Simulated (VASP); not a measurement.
## A VASP 6.6.1 single-point calculation on LiBH$_{4}$

INCAR

```
LCHARG = .FALSE.
NELM = 65
ISMEAR = -1
ISIF = 2
NBANDS = 14
EDIFF = 1E-7
NSW = 0
GGA = XX
LWAVE = .FALSE.
LREAL = .FALSE.
ENCUT = 520
IBRION = -1
SIGMA = 0.02
PREC = Accurate
LASPH = .TRUE.
```

KPOINTS

```
KPOINTS created by Atomic Simulation Environment
0
Gamma
8 8 8
0 0 0
```

POSCAR

```
Li B  H
 1.0000000000000000
    -0.0083879917000000    2.8433870066000000    2.8433870066000000
     2.8433870066000000   -0.0083879917000000    2.8433870066000000
     2.8349990149000002    2.8349990149000002    0.0000000000000000
 Li  B   H
   1   1   4
Cartesian
  0.0000000000000001  0.0000000000000001  0.1701883258951148
  2.8349990148999997  2.8349990148999997  2.8074841472853294
  2.1344972656821755  2.1344972656821755  2.1120689786802411
  2.1371111674195777  3.5328868623804213  3.5075623009451973
  3.5355007641178244  3.5355007641178244  2.1120689786802411
  3.5328868623804213  2.1371111674195777  3.5075623009451968
```

The recommended PBE PAW datasets give the neutral cell 10 valence electrons.

Command

```
mpirun -np 1 vasp_std
```

Standard output (part)

```
POSCAR found type information on POSCAR LiB H
 POSCAR found :  3 types and       6 ions
|     EEEEEEE  RRRRRR   RRRRRR   OOOOOOO  RRRRRR      ###     ###     ###     |
|     E        R     R  R     R  O     O  R     R     ###     ###     ###     |
|     E        R     R  R     R  O     O  R     R     ###     ###     ###     |
|     EEEEE    RRRRRR   RRRRRR   O     O  RRRRRR       #       #       #      |
|     E        R    R   R    R   O     O  R    R      ###     ###     ###     |
|     EEEEEEE  R     R  R     R  OOOOOOO  R     R     ###     ###     ###     |
|     Error: One of the selected functionals does not exist.                  |
|       ---->  I REFUSE TO CONTINUE WITH THIS SICK JOB ... BYE!!! <----       |
```

VASP stopped before the first electronic step.

Problem. What is wrong with this input?

Solution. Unknown functional word. VASP stopped before the first electronic step.

Run time: the VASP run behind this (6 atoms in its input) lasted 1.1 s of wall time on one MPI rank of Intel Xeon Platinum 8488C. The host was shared, so the time is rough.
